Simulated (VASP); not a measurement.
# BW2 (I4/mcm) in VASP: notebook

BW2 is run at these levels: r2SCAN; tasks: single point.

Program: VASP 6.6.1. These are calculated values, not measurements. Logs are shortened: lines on timing, memory, paths and dates and some standing lists are left out, and cuts for length are marked.

## (1) The cell of the first run

The structure is tetragonal, space group I4/mcm (No. 140). The conventional cell has a = 5.602 Å, b = 5.602 Å, c = 4.787 Å, α = 90.00°, β = 90.00°, γ = 90.00°. B (site symmetry 422) has 2 B at 2.39 Å and 8 W at 2.40 Å within 3.2 Å. Within 3.2 Å of W (site symmetry m2m) lie 4 B at 2.40 Å and 11 W at 2.69 to 3.06 Å.

## (2) Single point, r2SCAN

POSCAR reads:

```
BW2
1.0
   -2.8010316000      2.8010316000      2.3934974900
    2.8010316000     -2.8010316000      2.3934974900
    2.8010316000      2.8010316000     -2.3934974900
B W
2 4
Direct
    0.2500000000      0.2500000000      0.0000000000
    0.7500000000      0.7500000000      0.0000000000
    0.6700771525      0.1700771525      0.8401543050
    0.1700771525      0.3299228475      0.5000000000
    0.3299228475      0.8299228475      0.1598456950
    0.8299228475      0.6700771525      0.5000000000
```

INCAR.step1 reads:

```
SYSTEM = BW2
PREC     = Accurate       ! precision mode
ENCUT    = 520            ! plane-wave cutoff, eV
ISMEAR   = -1             ! smearing method
SIGMA    = 0.1            ! smearing width, eV
LREAL    = .FALSE.        ! projectors in reciprocal space
LASPH    = .TRUE.         ! aspherical terms in the spheres
NELM     = 100            ! most SCF steps
NBANDS   = 40             ! bands
GGA      = PE             ! functional
ALGO     = Normal         ! electronic algorithm
EDIFF    = 1E-4           ! SCF threshold, eV
LWAVE    = .TRUE.         ! write WAVECAR
LCHARG   = .FALSE.        ! write CHGCAR
```

INCAR.step2 reads:

```
SYSTEM = BW2
PREC     = Accurate       ! precision mode
ENCUT    = 520            ! plane-wave cutoff, eV
EDIFF    = 1E-6           ! SCF threshold, eV
ISMEAR   = -1             ! smearing method
SIGMA    = 0.1            ! smearing width, eV
LREAL    = .FALSE.        ! projectors in reciprocal space
LASPH    = .TRUE.         ! aspherical terms in the spheres
NELM     = 100            ! most SCF steps
ALGO     = Normal         ! electronic algorithm
ISIF     = 2              ! what is computed and relaxed
LWAVE    = .FALSE.        ! write WAVECAR
LCHARG   = .TRUE.         ! write CHGCAR
METAGGA  = R2SCAN         ! meta-GGA
LMIXTAU  = .TRUE.       
LELF     = .TRUE.         ! ELF
LVHAR    = .TRUE.       
NBANDS   = 40             ! bands
ISTART   = 1
```

KPOINTS reads:

```
regular mesh
0
G
  9 9 9
  0 0 0
```

Potentials or basis: VASP PAW PBE potentials, release 64 (B, W_sv).

Launch:

```
$ cat potpaw_PBE.64/B/POTCAR potpaw_PBE.64/W_sv/POTCAR > POTCAR
$ cp INCAR.step1 INCAR
$ mpirun -np 1 vasp_std > vasp.out
$ cp INCAR.step2 INCAR
$ mpirun -np 1 vasp_std > vasp.out
```

OUTCAR:

```text
SYSTEM = BW2
   PREC = Accurate
   ENCUT = 520
   EDIFF = 1E-6
   ISMEAR = -1
   LREAL = .FALSE.
   LASPH = .TRUE.
   NELM = 100
   ISIF = 2
   METAGGA = R2SCAN
   ISTART = 1

 ion  position               nearest neighbor table
   1  0.250  0.250  0.000-   5 2.40   3 2.40   4 2.40   5 2.40   4 2.40   3 2.40   6 2.40   6 2.40

   2  0.750  0.750  0.000-   5 2.40   3 2.40   5 2.40   6 2.40   6 2.40   3 2.40   4 2.40   4 2.40

   3  0.670  0.170  0.840-   1 2.40   2 2.40   1 2.40   2 2.40   5 2.69   5 2.71   5 2.71   4 2.94
                             6 2.94   6 2.94   4 2.94   6 3.06   4 3.06   4 3.06   6 3.06
   4  0.170  0.330  0.500-   1 2.40   1 2.40   2 2.40   2 2.40   6 2.69   6 2.71   6 2.71   5 2.94
                             5 2.94   3 2.94   3 2.94   3 3.06   3 3.06   5 3.06   5 3.06
   5  0.330  0.830  0.160-   1 2.40   2 2.40   1 2.40   2 2.40   3 2.69   3 2.71   3 2.71   4 2.94
                             6 2.94   6 2.94   4 2.94   4 3.06   6 3.06   4 3.06   6 3.06
   6  0.830  0.670  0.500-   2 2.40   2 2.40   1 2.40   1 2.40   4 2.69   4 2.71   4 2.71   3 2.94
                             5 2.94   5 2.94   3 2.94   3 3.06   3 3.06   5 3.06   5 3.06

  LATTYP: Found a body centered tetragonal cell.
 ALAT       =     5.6020632000
 C/A-ratio  =     0.8545057078

  Lattice vectors:

 A1 = (  -2.8010316000,   2.8010316000,   2.3934974900)
 A2 = (   2.8010316000,  -2.8010316000,   2.3934974900)
 A3 = (   2.8010316000,   2.8010316000,  -2.3934974900)

Analysis of symmetry for initial positions (statically):
=====================================================================
 Subroutine PRICEL returns:
 Original cell was already a primitive cell.

 Routine SETGRP: Setting up the symmetry group for a
 body centered tetragonal supercell.

 Subroutine GETGRP returns: Found 16 space group operations
 (whereof  8 operations were pure point group operations)
 out of a pool of 16 trial point group operations.

The static configuration has the point symmetry C_4h.
 The point group associated with its full space group is D_4h.

Analysis of symmetry for dynamics (positions and initial velocities):
=====================================================================
 Subroutine PRICEL returns:
 Original cell was already a primitive cell.

 Routine SETGRP: Setting up the symmetry group for a
 body centered tetragonal supercell.

 Subroutine GETGRP returns: Found 16 space group operations
 (whereof  8 operations were pure point group operations)
 out of a pool of 16 trial point group operations.

The dynamic configuration has the point symmetry C_4h.
 The point group associated with its full space group is D_4h.

 Subroutine INISYM returns: Found 16 space group operations
 (whereof  8 operations are pure point group operations),
[... 110 lines left out ...]
   ISIF   =      2    stress and relaxation
   ISYM   =      2    0-nonsym 1-usesym 2-fastsym
   POTIM  = 0.5000    time-step for ionic-motion
   TEBEG  =    0.0;   TEEND  =   0.0 temperature during run
   PSTRESS=    0.0 pullay stress
   NELECT =      62.0000    total number of electrons
   NUPDOWN=      -1.0000    fix difference up-down
   EMIN   =  10.00;   EMAX   =-10.00  energy-range for DOS
   EFERMI =   0.00;   METHOD = LEGACY
   ISMEAR =    -1;   SIGMA  =   0.10  broadening in eV -4-tet -1-fermi 0-gaus
   EFERMI_NEDOS =   21; number of points for ismear=-14 and -15
   IALGO  =     38    algorithm
   IMIX   =      4    mixing-type and parameters
     AMIX     =   0.40;   BMIX     =  1.00
     AMIX_MAG =   1.60;   BMIX_MAG =  1.00
  volume/ion in A,a.u.               =      12.52        84.48
  Fermi-wavevector in a.u.,A,eV,Ry     =   1.535662  2.901981 32.086059  2.358259
  Thomas-Fermi vector in A             =   2.642419
   LORBIT       =      0    0 simple, 1 ext, 2 COOP (PROOUT), +10 PAW based schemes
   METAGGA = R2SCAN    functional components
   LHFCALC =     F    Hartree Fock is set to
   AEXX    =    0.0000 exact exchange contribution
   IVDW    =     0    specifies the selected vdW correction
   LEPSILON=     F    determine dielectric tensor
   LRPA    =     F    only Hartree local field effects (RPA)
 non-spin polarized calculation
  energy-cutoff  :      520.00
  volume of cell :       75.12
 maximum number of plane-waves:      2043
   NGX = 17   NGY = 17   NGZ = 17

 number of electron      62.0000001 magnetization

 Free energy of the ion-electron system (eV)
  ---------------------------------------------------
  ext. energy  EPLUGINS =         0.00000000
  ---------------------------------------------------
  free energy    TOTEN  =      -221.66665705 eV

  energy without entropy =     -221.56460654  energy(sigma->0) =     -221.61563180

 E-fermi :  11.1303     XC(G=0): -14.8313

 val. band max:       11.1246637613   @ k =   0.0000   0.0000   0.0000
 cond. band min:      11.1435882382   @ k =  -0.3333   0.4444   0.1111
 fundamental gap:      0.0189244769
 Fermi energy:        11.1302885201

 k-point     1 :       0.0000    0.0000    0.0000
  band No.  band energies     occupation
      1     -65.0584      2.00000
      2     -64.9712      2.00000
      3     -64.8973      2.00000
      4     -64.8973      2.00000
      5     -28.9471      2.00000
      6     -28.9332      2.00000
[... 1021 lines left out ...]
     39      15.5132      0.00000
     40      15.9768      0.00000

 [... further k-points ...]

------------------------ aborting loop because EDIFF is reached ----------------------------------------

  FORCE on cell =-STRESS in cart. coord.  units (eV):
  Direction    XX          YY          ZZ          XY          YZ          ZX
  --------------------------------------------------------------------------------------
  -------------------------------------------------------------------------------------
  Total       -2.7768330     -2.7768330     -2.6842463      0.0000000      0.0000000      0.0000000
  in kB      -59.2285855    -59.2285855    -57.2537530      0.0000000      0.0000000      0.0000000
  external PRESSURE =     -58.5703080 kB  Pullay stress =       0.0000000 kB

 VOLUME and BASIS-vectors are now :
 -----------------------------------------------------------------------------
  energy-cutoff  :      520.00
  volume of cell :       75.12
      direct lattice vectors                 reciprocal lattice vectors
    -2.801031600  2.801031600  2.393497490     0.000000000  0.178505662  0.208899321
     2.801031600 -2.801031600  2.393497490     0.178505662  0.000000000  0.208899321
     2.801031600  2.801031600 -2.393497490     0.178505662  0.178505662  0.000000000

 POSITION                                       TOTAL-FORCE (eV/Angst)
 -----------------------------------------------------------------------------------
      0.00000      0.00000      1.19675        -0.000000     -0.000000     -0.000000
      0.00000      0.00000      3.59025        -0.000000     -0.000000     -0.000000
      0.95278      3.75381      0.00000         0.006209      0.006209     -0.000000
      1.84825      0.95278      0.00000        -0.006209      0.006209     -0.000000
      1.84825     -0.95278      2.39350        -0.006209     -0.006209      0.000000
      0.95278      1.84825      2.39350         0.006209     -0.006209     -0.000000
 -----------------------------------------------------------------------------------
    total drift:                               -0.000000     -0.000000      0.000000

  FREE ENERGIE OF THE ION-ELECTRON SYSTEM (eV)
  ---------------------------------------------------
  free  energy   TOTEN  =      -221.6666570540 eV

  energy  without entropy=     -221.5646065449  energy(sigma->0) =     -221.61563180
```

OUTCAR.step1:

```text
SYSTEM = BW2
   PREC = Accurate
   ENCUT = 520
   ISMEAR = -1
   LREAL = .FALSE.
   LASPH = .TRUE.
   NELM = 100
[... 1275 lines left out ...]
      1.84825      0.95278      0.00000        -0.003886      0.003886      0.000000
      1.84825     -0.95278      2.39350        -0.003886     -0.003886     -0.000000
      0.95278      1.84825      2.39350         0.003886     -0.003886      0.000000
 -----------------------------------------------------------------------------------
    total drift:                               -0.000000     -0.000000      0.000000

  FREE ENERGIE OF THE ION-ELECTRON SYSTEM (eV)
  ---------------------------------------------------
  free  energy   TOTEN  =       -66.8433288837 eV

  energy  without entropy=      -66.7319920935  energy(sigma->0) =      -66.78766049
```

OSZICAR.step1:

```text
N       E                     dE             d eps       ncg     rms          rms(c)
DAV:   1     0.764015361161E+03    0.76402E+03   -0.35481E+04  6016   0.179E+03
DAV:   2    -0.262983590648E+02   -0.79031E+03   -0.76588E+03  6120   0.563E+02
DAV:   3    -0.709144742628E+02   -0.44616E+02   -0.42421E+02  7288   0.126E+02
DAV:   4    -0.720377366098E+02   -0.11233E+01   -0.11060E+01  7320   0.185E+01
DAV:   5    -0.720572102815E+02   -0.19474E-01   -0.19457E-01  6920   0.244E+00    0.480E+01
DAV:   6    -0.671947935330E+02    0.48624E+01   -0.18579E+01  7168   0.216E+01    0.168E+01
DAV:   7    -0.669024503693E+02    0.29234E+00   -0.18500E+00  7352   0.677E+00    0.449E+00
DAV:   8    -0.668488268894E+02    0.53623E-01   -0.11459E-01  6992   0.176E+00    0.629E-01
DAV:   9    -0.668435919330E+02    0.52350E-02   -0.12770E-02  8040   0.710E-01    0.227E-01
DAV:  10    -0.668433422687E+02    0.24966E-03   -0.18578E-03  7024   0.305E-01    0.602E-02
DAV:  11    -0.668433288837E+02    0.13385E-04   -0.12528E-04  4640   0.863E-02
   1 F= -.66843329E+02 E0= -.66787660E+02  d E =-.111337E+00
```

Wall time 6.8 min (1 thread of Intel Xeon Platinum 8488C (Sapphire Rapids), shared host); peak memory 0.33 GiB.

Results:

```
Free energy            : -221.6667 eV
Pressure               : -5.9 GPa
Largest force          : 0.009 eV/Å
Band gap on the k mesh : zero (bands 31 and 32 overlap by 1.03 eV)
```

Forces on the atoms (eV/Å):
```
B    0.000  0.000  0.000
B    0.000  0.000  0.000
W    0.006  0.006  0.000
W   -0.006  0.006  0.000
W   -0.006 -0.006  0.000
W    0.006 -0.006  0.000
```

Caveat: the cell stands under tension; the PAW data sets were made with another functional, which shifts forces and pressure a little; spin-orbit coupling is left out, which moves the levels of the heavy elements.

## (3) Single point, r2SCAN

This run uses another cell than the first one, of 12.76 Å³/atom.

POSCAR reads:

```
BW2
1.0
   -2.8192206200      2.8192206200      2.4090401200
    2.8192206200     -2.8192206200      2.4090401200
    2.8192206200      2.8192206200     -2.4090401200
B W
2 4
Direct
    0.2500000000      0.2500000000      0.0000000000
    0.7500000000      0.7500000000      0.0000000000
    0.6702630395      0.1702630395      0.8405260790
    0.1702630395      0.3297369605      0.5000000000
    0.3297369605      0.8297369605      0.1594739210
    0.8297369605      0.6702630395      0.5000000000
```

INCAR.step1 reads:

```
PREC     = Accurate       # precision mode
ENCUT    = 520            # plane-wave cutoff, eV
ISMEAR   = -1             # smearing method
SIGMA    = 0.1            # smearing width, eV
LREAL    = F              # projectors in reciprocal space
LASPH    = T              # aspherical terms in the spheres
NELM     = 100            # most SCF steps
NBANDS   = 40             # bands
GGA      = PE             # functional
ALGO     = Normal         # electronic algorithm
EDIFF    = 1E-4           # SCF threshold, eV
LWAVE    = T              # write WAVECAR
LCHARG   = F              # write CHGCAR
```

INCAR.step2 reads:

```
PREC     = Accurate       # precision mode
ENCUT    = 520            # plane-wave cutoff, eV
EDIFF    = 1E-6           # SCF threshold, eV
ISMEAR   = -1             # smearing method
SIGMA    = 0.1            # smearing width, eV
LREAL    = F              # projectors in reciprocal space
LASPH    = T              # aspherical terms in the spheres
NELM     = 100            # most SCF steps
ALGO     = Normal         # electronic algorithm
ISIF     = 2              # what is computed and relaxed
LWAVE    = F              # write WAVECAR
LCHARG   = F              # write CHGCAR
METAGGA  = R2SCAN         # meta-GGA
LMIXTAU  = T            
NBANDS   = 40             # bands
ISTART   = 1
```

KPOINTS reads:

```
Automatic mesh
0
Gamma
  9 9 9
```

Potentials or basis: VASP PAW PBE potentials, release 64 (B, W_sv).

Launch:

```
$ cat potpaw_PBE.64/B/POTCAR potpaw_PBE.64/W_sv/POTCAR > POTCAR
$ cp INCAR.step1 INCAR
$ mpirun -np 1 vasp_std > vasp.out
$ cp INCAR.step2 INCAR
$ mpirun -np 1 vasp_std > vasp.out
```

It took 7.7 min on 1 thread of Intel Xeon Platinum 8488C (Sapphire Rapids), shared host; peak memory 0.33 GiB.

The run converged. Its results:

```yaml
Free_energy: -221.5858 eV
Pressure: -11.8 GPa
Largest_force: 0.005 eV/Å
Band_gap_on_the_k_mesh: zero (bands 31 and 32 overlap by 0.99 eV)
```

Forces on the atoms (eV/Å):
```
B    0.000  0.000  0.000
B    0.000  0.000  0.000
W    0.003  0.003  0.000
W   -0.003  0.003  0.000
W   -0.003 -0.003  0.000
W    0.003 -0.003  0.000
```

Stress tensor (GPa, compression positive):
```
-11.90   0.00   0.00
  0.00 -11.90   0.00
  0.00   0.00 -11.74
```

Levels at points of the mesh, in eV from the Fermi level:
```tsv
k point	band 29	band 30	band 31	band 32	band 33	band 34
(0.00, 0.00, 0.00)	-1.57	-1.10	0.00	0.87	0.87	1.44
```

Caveat: the cell stands under tension; the PAW data sets were made with another functional, which shifts forces and pressure a little; spin-orbit coupling is left out, which moves the levels of the heavy elements.
